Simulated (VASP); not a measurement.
# MnAs: structure and properties in VASP, part 7 of 12

Aim: relax MnAs with PBE + D3(BJ) + U, compute its properties on that cell and hold them against experiment. The start is a cell from a database of measured crystal structures.

VASP 6.6.1, plane waves and PAW; the level of theory is named at each step.

Still holding for the runs below: The magnetic order is the lowest of the few collinear ones that converged above; longer or canted patterns were not tried. The k-mesh is coarse for a metal. A U on the itinerant d states of such a compound is hard to justify; it moves the bands at the Fermi level and favours large moments.

So far, moment of the cell, from the last line of the log (μB): step 2 (magnetic order: ferromagnetic) 7.70; step 8 (full relaxation (PBE + D3(BJ) + U)) 7.99. The relaxed cell has a = 3.762, c = 5.972 Å (conventional setting).

The database entry behind the starting cell differs from later determinations by our own check (0.1 to 0.3 % short, probably kX units), so it need not match the best structure at ambient conditions.

## (9) Second relaxation

Level of this step: PBE with D3(BJ), DFT+U (Mn d 3 eV), spin-polarised from a ferromagnetic start; plane waves and PAW (Mn_pv, As) (VASP).

A relaxation keeps the plane waves of the cell it began with, so it is repeated from the new cell, on a basis made for it.

File INCAR:

```
SYSTEM = MnAs
PREC = Accurate
ENCUT = 400
EDIFF = 1E-06
NELM = 100
ISMEAR = 0
SIGMA = 0.05
LREAL = .FALSE.
ALGO = Normal
GGA = PE
IVDW = 12
NBANDS = 31
ISPIN = 2
MAGMOM = 3.98 3.98 -0.18 -0.18
LDAU = .TRUE.
LDAUTYPE = 2
LDAUL = 2 -1
LDAUU = 3 0
LDAUJ = 0 0
LDAUPRINT = 1
LASPH = .TRUE.
LMAXMIX = 4
LORBIT = 11
LWAVE = .FALSE.
LCHARG = .FALSE.
KPAR = 8
IBRION = 2
NSW = 60
ISIF = 3
EDIFFG = -0.01
```

File POSCAR:

```
MnAs
1.0
    3.7616646200      0.0000000000      0.0000000000
   -1.8808323100      3.2576971214      0.0000000000
    0.0000000000      0.0000000000      5.9717972768
Mn As
2 2
Direct
    0.0000000000      0.0000000000      0.0000000000
    0.0000000000      0.0000000000      0.5000000000
    0.3333333333      0.6666666667      0.2500000000
    0.6666666667      0.3333333333      0.7500000000
```

File KPOINTS:

```
Automatic mesh
0
Gamma
6 6 4
0 0 0
```

The projector-augmented-wave data sets are Mn_pv and As (PBE family, release 64).

Command:

```sh
> mpirun -np 8 vasp_std
```

Output:

```text
[... set-up lines as in an earlier step ...]
 entering main loop
       N       E                     dE             d eps       ncg     rms          rms(c)
DAV:   1     0.298826412619E+03    0.29883E+03   -0.16836E+04  2884   0.101E+03
DAV:   2    -0.903006249935E+01   -0.30786E+03   -0.29177E+03  2709   0.318E+02
DAV:   3    -0.255099308071E+02   -0.16480E+02   -0.16199E+02  3082   0.823E+01
DAV:   4    -0.257574270019E+02   -0.24750E+00   -0.24708E+00  2800   0.100E+01
DAV:   5    -0.257607149370E+02   -0.32879E-02   -0.32878E-02  3054   0.125E+00    0.152E+01
DAV:   6    -0.256602747754E+02    0.10044E+00   -0.19424E+01  2807   0.476E+01    0.197E+01
DAV:   7    -0.248035627121E+02    0.85671E+00   -0.42937E+00  2828   0.226E+01    0.740E+00
DAV:   8    -0.248789035544E+02   -0.75341E-01   -0.28829E-01  2991   0.405E+00    0.427E+00
DAV:   9    -0.248548392753E+02    0.24064E-01   -0.73900E-02  2831   0.222E+00    0.162E+00
DAV:  10    -0.248808976781E+02   -0.26058E-01   -0.26359E-02  2838   0.158E+00    0.265E-01
DAV:  11    -0.248818316647E+02   -0.93399E-03   -0.29272E-03  2895   0.347E-01    0.119E-01
DAV:  12    -0.248819387013E+02   -0.10704E-03   -0.22033E-04  2807   0.105E-01    0.642E-02
DAV:  13    -0.248819819194E+02   -0.43218E-04   -0.87148E-05  2975   0.624E-02    0.451E-02
DAV:  14    -0.248819968901E+02   -0.14971E-04   -0.16068E-05  2898   0.318E-02    0.239E-02
DAV:  16    -0.248819994985E+02    0.54958E-06   -0.25115E-06  2431   0.775E-03
   1 F= -.26254944E+02 E0= -.26254323E+02  d E =-.262549E+02  mag=     7.9929
 curvature:   0.00 expect dE= 0.000E+00 dE for cont linesearch  0.000E+00
 trial: gam= 0.00000 g(F)=  0.403E-47 g(S)=  0.162E-05 ort = 0.000E+00 (trialstep = 0.100E+01)
 search vector abs. value=  0.162E-05
 reached required accuracy - stopping structural energy minimisation
```

The job ended after 15 s (8 MPI ranks of AMD EPYC 7R43, shared host; peak memory 1.7 GiB).

Parts of OUTCAR (step 9):

```text
   ENCUT  =  400.0 eV  29.40 Ry    5.42 a.u.   6.13  6.13  9.74*2*pi/ulx,y,z

   NELECT =      36.0000    total number of electrons

atom =   1  type =  1  l = 2

 onsite density matrix

spin component  1

  0.9044 -0.0000  0.0000  0.0213 -0.0000
 -0.0000  0.8861 -0.0000 -0.0000  0.0213
  0.0000 -0.0000  0.9206  0.0000 -0.0000
  0.0213 -0.0000  0.0000  0.8861 -0.0000
 -0.0000  0.0213 -0.0000 -0.0000  0.9044

spin component  2

  0.0763 -0.0000 -0.0000 -0.0639 -0.0000
 -0.0000  0.1190  0.0000  0.0000 -0.0639
 -0.0000  0.0000  0.0528 -0.0000 -0.0000
 -0.0639  0.0000 -0.0000  0.1190 -0.0000
 -0.0000 -0.0639 -0.0000 -0.0000  0.0763

 occupancies and eigenvectors

  o =  0.0302  v =  0.0000  0.0000  0.0000  0.0000  0.0000  0.0000  0.5843  0.0000  0.0000  0.8115      0.0000  0.0000  0.0000  0.0000  0.0000  0.0000  0.0000  0.0000  0.0000  0.0000
  o =  0.0302  v =  0.0000  0.0000  0.0000  0.0000  0.0000 -0.8115  0.0000  0.0000 -0.5843  0.0000      0.0000  0.0000  0.0000  0.0000  0.0000  0.0000  0.0000  0.0000  0.0000  0.0000
  o =  0.0528  v =  0.0000  0.0000  0.0000  0.0000  0.0000 -0.0000 -0.0000  1.0000 -0.0000 -0.0000      0.0000  0.0000  0.0000  0.0000  0.0000  0.0000  0.0000  0.0000  0.0000  0.0000
  o =  0.1650  v =  0.0000  0.0000  0.0000  0.0000  0.0000  0.0000  0.8115  0.0000 -0.0000 -0.5843      0.0000  0.0000  0.0000  0.0000  0.0000  0.0000  0.0000  0.0000  0.0000  0.0000
  o =  0.1650  v =  0.0000  0.0000  0.0000  0.0000  0.0000  0.5843 -0.0000  0.0000 -0.8115 -0.0000      0.0000  0.0000  0.0000  0.0000  0.0000  0.0000  0.0000  0.0000  0.0000  0.0000
  o =  0.8721  v =  0.0000  0.8346 -0.0000 -0.0000 -0.5509  0.0000  0.0000  0.0000  0.0000  0.0000      0.0000  0.0000  0.0000  0.0000  0.0000  0.0000  0.0000  0.0000  0.0000  0.0000
  o =  0.8721  v =  0.5509  0.0000 -0.0000 -0.8346  0.0000  0.0000  0.0000  0.0000  0.0000  0.0000      0.0000  0.0000  0.0000  0.0000  0.0000  0.0000  0.0000  0.0000  0.0000  0.0000
  o =  0.9185  v =  0.0000  0.5509  0.0000  0.0000  0.8346  0.0000  0.0000  0.0000  0.0000  0.0000      0.0000  0.0000  0.0000  0.0000  0.0000  0.0000  0.0000  0.0000  0.0000  0.0000
  o =  0.9185  v = -0.8346  0.0000 -0.0000 -0.5509  0.0000  0.0000  0.0000  0.0000  0.0000  0.0000      0.0000  0.0000  0.0000  0.0000  0.0000  0.0000  0.0000  0.0000  0.0000  0.0000
  o =  0.9206  v =  0.0000 -0.0000  1.0000 -0.0000 -0.0000  0.0000  0.0000  0.0000  0.0000  0.0000      0.0000  0.0000  0.0000  0.0000  0.0000  0.0000  0.0000  0.0000  0.0000  0.0000

atom =   2  type =  1  l = 2

 onsite density matrix

spin component  1

  0.9044 -0.0000 -0.0000 -0.0213 -0.0000
 -0.0000  0.8861  0.0000  0.0000 -0.0213
 -0.0000  0.0000  0.9206  0.0000 -0.0000
 -0.0213  0.0000  0.0000  0.8861 -0.0000
 -0.0000 -0.0213 -0.0000 -0.0000  0.9044

spin component  2

  0.0763  0.0000  0.0000  0.0639 -0.0000
  0.0000  0.1190 -0.0000  0.0000  0.0639
  0.0000 -0.0000  0.0528  0.0000 -0.0000
  0.0639  0.0000  0.0000  0.1190  0.0000
 -0.0000  0.0639 -0.0000  0.0000  0.0763

 occupancies and eigenvectors

  o =  0.0302  v =  0.0000  0.0000  0.0000  0.0000  0.0000 -0.0001  0.5843 -0.0000  0.0001 -0.8115      0.0000  0.0000  0.0000  0.0000  0.0000  0.0000  0.0000  0.0000  0.0000  0.0000
  o =  0.0302  v =  0.0000  0.0000  0.0000  0.0000  0.0000 -0.8115 -0.0001  0.0000  0.5843  0.0001      0.0000  0.0000  0.0000  0.0000  0.0000  0.0000  0.0000  0.0000  0.0000  0.0000
  o =  0.0528  v =  0.0000  0.0000  0.0000  0.0000  0.0000  0.0000  0.0000  1.0000 -0.0000 -0.0000      0.0000  0.0000  0.0000  0.0000  0.0000  0.0000  0.0000  0.0000  0.0000  0.0000
  o =  0.1650  v =  0.0000  0.0000  0.0000  0.0000  0.0000 -0.0000  0.8115 -0.0000 -0.0000  0.5843      0.0000  0.0000  0.0000  0.0000  0.0000  0.0000  0.0000  0.0000  0.0000  0.0000
  o =  0.1650  v =  0.0000  0.0000  0.0000  0.0000  0.0000 -0.5843 -0.0000 -0.0000 -0.8115 -0.0000      0.0000  0.0000  0.0000  0.0000  0.0000  0.0000  0.0000  0.0000  0.0000  0.0000
  o =  0.8721  v =  0.0000  0.8346  0.0000 -0.0000  0.5509  0.0000  0.0000  0.0000  0.0000  0.0000      0.0000  0.0000  0.0000  0.0000  0.0000  0.0000  0.0000  0.0000  0.0000  0.0000
  o =  0.8721  v =  0.5509  0.0000  0.0000  0.8346  0.0000  0.0000  0.0000  0.0000  0.0000  0.0000      0.0000  0.0000  0.0000  0.0000  0.0000  0.0000  0.0000  0.0000  0.0000  0.0000
  o =  0.9185  v =  0.0000 -0.5509  0.0000 -0.0000  0.8346  0.0000  0.0000  0.0000  0.0000  0.0000      0.0000  0.0000  0.0000  0.0000  0.0000  0.0000  0.0000  0.0000  0.0000  0.0000
  o =  0.9185  v = -0.8346  0.0000  0.0000  0.5509  0.0000  0.0000  0.0000  0.0000  0.0000  0.0000      0.0000  0.0000  0.0000  0.0000  0.0000  0.0000  0.0000  0.0000  0.0000  0.0000
  o =  0.9206  v =  0.0000 -0.0000 -1.0000  0.0000  0.0000  0.0000  0.0000  0.0000  0.0000  0.0000      0.0000  0.0000  0.0000  0.0000  0.0000  0.0000  0.0000  0.0000  0.0000  0.0000

 E-fermi :   6.2657

 spin component 1
 k-point     1 :       0.0000    0.0000    0.0000
  band No.  band energies     occupation
    ...
     15       1.8319      1.00000
     16       1.8320      1.00000
     17       2.4064      1.00000
     18       2.4064      1.00000
     19       3.4917      1.00000
     20       6.8472      0.00000
     21       6.8472      0.00000
     22       7.3853      0.00000
     23       8.2967      0.00000
     24       8.2967      0.00000
    ...

 k-point     2 :       0.1667   -0.0000    0.0000
  band No.  band energies     occupation
    ...
     17       2.3135      1.00000
     18       2.3983      1.00000
     19       3.4702      1.00000
     20       4.8951      1.00000
     21       6.1153      0.99999
     22       6.6831      0.00000
     23       7.5825      0.00000
     24       8.3803      0.00000
     25      11.0053      0.00000
     26      11.7951      0.00000
    ...

 Edisp (eV)   -1.37294

  Total       0.00159     0.00159    -0.01137     0.00000    -0.00000     0.00000
  in kB       0.03477     0.03477    -0.24903     0.00000    -0.00000     0.00000
  external pressure =       -0.06 kB  Pullay stress =        0.00 kB

 POSITION                                       TOTAL-FORCE (eV/Angst)
 -----------------------------------------------------------------------------------
      0.00000      0.00000      0.00000         0.000000      0.000000      0.000000
      0.00000      0.00000      2.98590         0.000000      0.000000      0.000000
     -0.00000      2.17180      1.49295         0.000000     -0.000000     -0.000000
      1.88083      1.08590      4.47885        -0.000000      0.000000      0.000000
 -----------------------------------------------------------------------------------
    total drift:                               -0.000000      0.000000     -0.000000

  FREE ENERGIE OF THE ION-ELECTRON SYSTEM (eV)
  ---------------------------------------------------
  free  energy   TOTEN  =       -26.2549441748 eV

  energy  without entropy=      -26.2537013047  energy(sigma->0) =      -26.25432274

 magnetization (x)
# of ion       s       p       d       tot
------------------------------------------
    1        0.049   0.033   4.050   4.131
    2        0.049   0.033   4.050   4.131
    3        0.020  -0.226   0.009  -0.197
    4        0.020  -0.226   0.009  -0.197
--------------------------------------------------
tot          0.137  -0.386   8.118   7.869

[... 4 parts as in an earlier step ...]

[... 18 further parts left out ...]
```

CONTCAR:

```
MnAs
   1.00000000000000
     3.7616646199999999    0.0000000000000000    0.0000000000000000
    -1.8808323100000000    3.2576971214000001    0.0000000000000000
     0.0000000000000000    0.0000000000000000    5.9717972768000003
  Mn              As
     2     2
Direct
     0.0000000000000000    0.0000000000000000    0.0000000000000000
     0.0000000000000000    0.0000000000000000    0.5000000000000000
     0.3333333332999970    0.6666666667000030    0.2500000000000000
     0.6666666667000030    0.3333333332999970    0.7500000000000000
```

Little changed from the start: no atom moved by 0.005 Å and no cell edge by 0.1 %.

This step gave:

```yaml
free_energy_toten: -26.25 eV
energy_at_zero_smearing: -26.25 eV
pressure: -0.005983 GPa
moment_of_the_cell_from_the_last_line_of_the_log: 7.993 μB
scf_cycles_over_all_ionic_steps: 16
```

It ends with forces that vanish by symmetry and a pressure of -0.01 GPa. The volume moved by under 0.01 %: the run met its threshold at the first step.

(Part 7 of 12 ends here.)

[Lines on the potential files, build, host, timing and source positions are cut from VASP's logs without a mark.]

[Logs are printed without paths, hosts, clocks, repeated set-up lines and the standing remarks that a program may print on its own settings, such as how far it seeks lower states.]

[Hosts, paths, dates, database ids (printed as entryN), source tags and the programs' standing remarks are cut or masked in the printed files.]

[A measured line is paired with the nearest computed mode of its activity, which favours agreement.]

[In band tables of VASP the shares of atoms and orbitals are scaled to a sum of 1 inside the atoms' spheres.]
